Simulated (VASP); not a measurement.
# TiSb (P6_3/mmc) in VASP: single point with r2SCAN

Aim: the single point of TiSb with r2SCAN.

Everything below comes from runs of VASP 6.6.1. Logs are shortened: lines on timing, memory, paths and dates and some standing lists are left out, and cuts for length are marked.

## 1. The crystal as given

It takes space group P6_3/mmc (No. 194, hexagonal). The conventional cell has a = 4.063 Å, b = 4.063 Å, c = 6.170 Å, α = 90.00°, β = 90.00°, γ = 120.00°. Around Ti (site symmetry -3m) lie 6 Sb at 2.81 Å and 2 Ti at 3.09 Å. Sb (site symmetry -6m2) is surrounded by 6 Ti at 2.81 Å.

The cell comes from a database or a generator and needn't be the stable form of this composition.

## 2. Single point, r2SCAN

File POSCAR:

```
TiSb
1.0
    4.0629805640      0.0000000000      0.0000000000
   -2.0314902820      3.5186443835      0.0000000000
    0.0000000000      0.0000000000      6.1704967100
Ti Sb
2 2
Direct
    0.0000000000      0.0000000000      0.0000000000
    0.0000000000      0.0000000000      0.5000000000
    0.3333333333      0.6666666667      0.2500000000
    0.6666666667      0.3333333333      0.7500000000
```

File INCAR.step1:

```
SYSTEM = TiSb
  PREC = Accurate
  ENCUT = 520
  ISMEAR = -1
  SIGMA = 0.08
  LREAL = .FALSE.
  LASPH = .TRUE.
  NELM = 100
  NBANDS = 25
  GGA = PE
  ALGO = Normal
  EDIFF = 1E-4
  LWAVE = .TRUE.
  LCHARG = .FALSE.
```

File INCAR.step2:

```
SYSTEM = TiSb
  PREC = Accurate
  ENCUT = 520
  EDIFF = 1E-7
  ISMEAR = -1
  SIGMA = 0.08
  LREAL = .FALSE.
  LASPH = .TRUE.
  NELM = 100
  ALGO = Normal
  ISIF = 2
  LWAVE = .FALSE.
  LCHARG = .TRUE.
  METAGGA = R2SCAN
  LMIXTAU = .TRUE.
  LELF = .TRUE.
  LVHAR = .TRUE.
  NBANDS = 25
  ISTART = 1
```

File KPOINTS:

```
Automatic mesh
0
G
  9 9 6
  0 0 0
```

Potentials or basis: VASP PAW PBE potentials, release 64 (Ti_sv, Sb).

Run with:

```sh
$ cat potpaw_PBE.64/Ti_sv/POTCAR potpaw_PBE.64/Sb/POTCAR > POTCAR
$ cp INCAR.step1 INCAR
$ mpirun -np 1 vasp_std > vasp.out
$ cp INCAR.step2 INCAR
$ mpirun -np 1 vasp_std > vasp.out
```

OUTCAR:

```text
SYSTEM = TiSb
   PREC = Accurate
   ENCUT = 520
   EDIFF = 1E-7
   ISMEAR = -1
   LREAL = .FALSE.
   LASPH = .TRUE.
   NELM = 100
   ISIF = 2
   METAGGA = R2SCAN
   ISTART = 1

 ion  position               nearest neighbor table
   1  0.000  0.000  0.000-   3 2.81   4 2.81   3 2.81   4 2.81   4 2.81   3 2.81
   2  0.000  0.000  0.500-   3 2.81   4 2.81   3 2.81   4 2.81   4 2.81   3 2.81
   3  0.333  0.667  0.250-   1 2.81   2 2.81   1 2.81   2 2.81   1 2.81   2 2.81
   4  0.667  0.333  0.750-   1 2.81   2 2.81   1 2.81   2 2.81   1 2.81   2 2.81

  LATTYP: Found a hexagonal cell.
 ALAT       =     4.0629805640
 C/A-ratio  =     1.5187118454

  Lattice vectors:

 A1 = (   4.0629805640,   0.0000000000,   0.0000000000)
 A2 = (  -2.0314902820,   3.5186443835,   0.0000000000)
 A3 = (   0.0000000000,   0.0000000000,   6.1704967100)

Analysis of symmetry for initial positions (statically):
=====================================================================
 Subroutine PRICEL returns:
 Original cell was already a primitive cell.

 Routine SETGRP: Setting up the symmetry group for a
 hexagonal supercell.

 Subroutine GETGRP returns: Found 24 space group operations
 (whereof 12 operations were pure point group operations)
 out of a pool of 24 trial point group operations.

The static configuration has the point symmetry D_3d.
 The point group associated with its full space group is D_6h.

Analysis of symmetry for dynamics (positions and initial velocities):
=====================================================================
 Subroutine PRICEL returns:
 Original cell was already a primitive cell.

 Routine SETGRP: Setting up the symmetry group for a
 hexagonal supercell.

 Subroutine GETGRP returns: Found 24 space group operations
 (whereof 12 operations were pure point group operations)
 out of a pool of 24 trial point group operations.

The dynamic configuration has the point symmetry D_3d.
 The point group associated with its full space group is D_6h.

 Subroutine INISYM returns: Found 24 space group operations
 (whereof 12 operations are pure point group operations),
 and found     1 'primitive' translations

----------------------------------------------------------------------------------------

                                     Primitive cell

  volume of cell :      88.2146

  direct lattice vectors                    reciprocal lattice vectors
     4.062980564  0.000000000  0.000000000     0.246124731  0.142100180  0.000000000
    -2.031490282  3.518644383  0.000000000     0.000000000  0.284200360  0.000000000
     0.000000000  0.000000000  6.170496710     0.000000000  0.000000000  0.162061508

  length of vectors
     4.062980564  4.062980564  6.170496710     0.284200360  0.284200360  0.162061508

  position of ions in fractional coordinates (direct lattice)
     0.000000000  0.000000000  0.000000000
     0.000000000  0.000000000  0.500000000
     0.333333333  0.666666667  0.250000000
     0.666666667  0.333333333  0.750000000

  ion indices of the primitive-cell ions
   primitive index   ion index
                 1           1
                 2           2
                 3           3
                 4           4

----------------------------------------------------------------------------------------

 KPOINTS: Automatic mesh

Automatic generation of k-mesh.
 Grid dimensions read from file:
 generate k-points for:    9    9    6

 Generating k-lattice:

  Cartesian coordinates                     Fractional coordinates (reciprocal lattice)
     0.027347192  0.015788909  0.000000000     0.111111111 -0.000000000  0.000000000
     0.000000000  0.031577818  0.000000000     0.000000000  0.111111111  0.000000000
     0.000000000  0.000000000  0.027010251     0.000000000  0.000000000  0.166666667

  Length of vectors
     0.031577818  0.031577818  0.027010251

  Shift w.r.t. Gamma in fractional coordinates (k-lattice)
     0.000000000  0.000000000  0.000000000

 Subroutine IBZKPT returns following result:
 ===========================================

 Found     48 irreducible k-points:

 Following reciprocal coordinates:
            Coordinates               Weight
  0.000000  0.000000  0.000000      1.000000
  0.111111 -0.000000  0.000000      6.000000
  0.222222 -0.000000  0.000000      6.000000
  0.333333 -0.000000  0.000000      6.000000
  0.444444 -0.000000  0.000000      6.000000
  0.111111  0.111111  0.000000      6.000000
[... 16 lines left out ...]
  0.333333  0.222222  0.166667     24.000000
  0.333333  0.333333  0.166667      4.000000
 [... further k-points ...]
   k-points           NKPTS =     48   k-points in BZ     NKDIM =     48   number of bands    NBANDS=     25
   number of dos      NEDOS =    301   number of ions     NIONS =      4
   total plane-waves  NPLWV =  43200
   dimension x,y,z NGX =    30 NGY =   30 NGZ =   48
   dimension x,y,z NGXF=    60 NGYF=   60 NGZF=   96
   ions per type =               2   2
   NGX,Y,Z   is equivalent  to a cutoff of  12.28, 12.28, 12.93 a.u.
   NGXF,Y,Z  is equivalent  to a cutoff of  24.55, 24.55, 25.86 a.u.
 SYSTEM =  TiSb
   PREC   = accura    normal or accurate (medium, high low for compatibility)
   ISTART =      1    job   : 0-new  1-cont  2-samecut
   ICHARG =      0    charge: 1-file 2-atom 10-const
   ISPIN  =      1    spin polarized calculation?
   LNONCOLLINEAR =      F non collinear calculations
   LSORBIT =      F    spin-orbit coupling
   LASPH  =      T    aspherical Exc in radial PAW
   ENCUT  =  520.0 eV  38.22 Ry    6.18 a.u.   7.55  7.55 11.47*2*pi/ulx,y,z
   NELM   =    100;   NELMIN=  2; NELMDL=  0     # of ELM steps
   EDIFF  = 0.1E-06   stopping-criterion for ELM
   LREAL  =      F    real-space projection
   EDIFFG = 0.1E-05   stopping-criterion for IOM
   NSW    =      0    number of steps for IOM
   IBRION =     -1    ionic relax: 0-MD 1-quasi-New 2-CG
   NFREE  =      0    steps in history (QN), initial steepest desc. (CG)
   ISIF   =      2    stress and relaxation
   ISYM   =      2    0-nonsym 1-usesym 2-fastsym
   POTIM  = 0.5000    time-step for ionic-motion
   TEBEG  =    0.0;   TEEND  =   0.0 temperature during run
   PSTRESS=    0.0 pullay stress
   NELECT =      34.0000    total number of electrons
   NUPDOWN=      -1.0000    fix difference up-down
   EMIN   =  10.00;   EMAX   =-10.00  energy-range for DOS
   EFERMI =   0.00;   METHOD = LEGACY
   ISMEAR =    -1;   SIGMA  =   0.08  broadening in eV -4-tet -1-fermi 0-gaus
   EFERMI_NEDOS =   21; number of points for ismear=-14 and -15
   IALGO  =     38    algorithm
   IMIX   =      4    mixing-type and parameters
     AMIX     =   0.40;   BMIX     =  1.00
     AMIX_MAG =   1.60;   BMIX_MAG =  1.00
  volume/ion in A,a.u.               =      22.05       148.83
  Fermi-wavevector in a.u.,A,eV,Ry     =   1.191391  2.251403 19.312286  1.419413
  Thomas-Fermi vector in A             =   2.327454
   LORBIT       =      0    0 simple, 1 ext, 2 COOP (PROOUT), +10 PAW based schemes
   METAGGA = R2SCAN    functional components
   LHFCALC =     F    Hartree Fock is set to
   AEXX    =    0.0000 exact exchange contribution
   IVDW    =     0    specifies the selected vdW correction
   LEPSILON=     F    determine dielectric tensor
   LRPA    =     F    only Hartree local field effects (RPA)
 non-spin polarized calculation
  energy-cutoff  :      520.00
  volume of cell :       88.21
 maximum number of plane-waves:      2400
 NGX is ok and might be reduce to    30
   NGX = 15   NGY = 15   NGZ = 23

 number of electron      33.9999994 magnetization

 Free energy of the ion-electron system (eV)
  ---------------------------------------------------
  ext. energy  EPLUGINS =         0.00000000
  ---------------------------------------------------
  free energy    TOTEN  =       -79.60683799 eV

  energy without entropy =      -79.53991656  energy(sigma->0) =      -79.57337728

 E-fermi :   8.5483     XC(G=0): -11.2483

 val. band max:        8.5354225709   @ k =   0.1111   0.1111   0.3333
 cond. band min:       8.5671396469   @ k =   0.4444   0.1111   0.5000
 fundamental gap:      0.0317170760
 Fermi energy:         8.5483334593

 k-point     1 :       0.0000    0.0000    0.0000
  band No.  band energies     occupation
      1     -51.3333      2.00000
      2     -51.3116      2.00000
      3     -26.6443      2.00000
      4     -26.6443      2.00000
      5     -26.6201      2.00000
      6     -26.6201      2.00000
[... 17 lines left out ...]
     24      11.5064      0.00000
     25      12.4507      0.00000

 k-point     2 :       0.1111   -0.0000    0.0000
  band No.  band energies     occupation
      1     -51.3331      2.00000
      2     -51.3115      2.00000
      3     -26.6472      2.00000
      4     -26.6451      2.00000
      5     -26.6223      2.00000
      6     -26.6205      2.00000
[... 17 lines left out ...]
     24      11.4587      0.00000
     25      12.1294      0.00000

 k-point     3 :       0.2222   -0.0000    0.0000
  band No.  band energies     occupation
      1     -51.3327      2.00000
      2     -51.3111      2.00000
      3     -26.6547      2.00000
      4     -26.6470      2.00000
      5     -26.6280      2.00000
      6     -26.6215      2.00000
[... 17 lines left out ...]
     24      11.4761      0.00000
     25      11.8721      0.00000

 k-point     4 :       0.3333   -0.0000    0.0000
  band No.  band energies     occupation
      1     -51.3323      2.00000
      2     -51.3107      2.00000
      3     -26.6631      2.00000
      4     -26.6491      2.00000
      5     -26.6344      2.00000
      6     -26.6226      2.00000
[... 17 lines left out ...]
     24      11.1021      0.00000
     25      12.2424      0.00000
[... 477 lines left out ...]
 k-point    22 :       0.2222    0.2222    0.1667
  band No.  band energies     occupation
      1     -51.3306      2.00000
      2     -51.3119      2.00000
      3     -26.6617      2.00000
      4     -26.6514      2.00000
      5     -26.6365      2.00000
      6     -26.6277      2.00000
[... 17 lines left out ...]
     24      11.1194      0.00000
     25      11.7365      0.00000

 k-point    23 :       0.3333    0.2222    0.1667
  band No.  band energies     occupation
      1     -51.3304      2.00000
      2     -51.3117      2.00000
      3     -26.6636      2.00000
      4     -26.6546      2.00000
      5     -26.6378      2.00000
      6     -26.6301      2.00000
[... 17 lines left out ...]
     24      10.9639      0.00000
     25      11.6536      0.00000

 k-point    24 :       0.3333    0.3333    0.1667
  band No.  band energies     occupation
      1     -51.3303      2.00000
      2     -51.3116      2.00000
      3     -26.6600      2.00000
      4     -26.6600      2.00000
      5     -26.6347      2.00000
      6     -26.6347      2.00000
[... 17 lines left out ...]
     24      10.3244      0.00000
     25      11.7437      0.00000

 [... further k-points ...]
[... 5 lines left out ...]
  --------------------------------------------------------------------------------------
  -------------------------------------------------------------------------------------
  Total        0.0203983      0.0203983      0.3117899     -0.0000000     -0.0000000      0.0000000
  in kB        0.3704796      0.3704796      5.6628155     -0.0000000     -0.0000000      0.0000000
  external PRESSURE =       2.1345915 kB  Pullay stress =       0.0000000 kB

 VOLUME and BASIS-vectors are now :
 -----------------------------------------------------------------------------
  energy-cutoff  :      520.00
  volume of cell :       88.21
      direct lattice vectors                 reciprocal lattice vectors
     4.062980564  0.000000000  0.000000000     0.246124731  0.142100180  0.000000000
    -2.031490282  3.518644383  0.000000000     0.000000000  0.284200360  0.000000000
     0.000000000  0.000000000  6.170496710     0.000000000  0.000000000  0.162061508

 POSITION                                       TOTAL-FORCE (eV/Angst)
 -----------------------------------------------------------------------------------
      0.00000      0.00000      0.00000        -0.000000      0.000000      0.000000
      0.00000      0.00000      3.08525        -0.000000      0.000000      0.000000
     -0.00000      2.34576      1.54262        -0.000000     -0.000000     -0.000000
      2.03149      1.17288      4.62787         0.000000      0.000000     -0.000000
 -----------------------------------------------------------------------------------
    total drift:                                0.000000      0.000000      0.000000

  FREE ENERGIE OF THE ION-ELECTRON SYSTEM (eV)
  ---------------------------------------------------
  free  energy   TOTEN  =       -79.6068379914 eV

  energy  without entropy=      -79.5399165599  energy(sigma->0) =      -79.57337728
```

Wall time 5.9 min (1 thread of Intel Xeon Platinum 8488C (Sapphire Rapids), shared host); peak memory 0.27 GiB.

Results:

| Property | Result |
| --- | --- |
| Free energy | -79.6068 eV |
| Pressure | 0.2 GPa |
| Band gap on the k mesh | none (metal or under the smearing width) |

Caveat: the PAW data sets were made with another functional, which shifts forces and pressure a little.
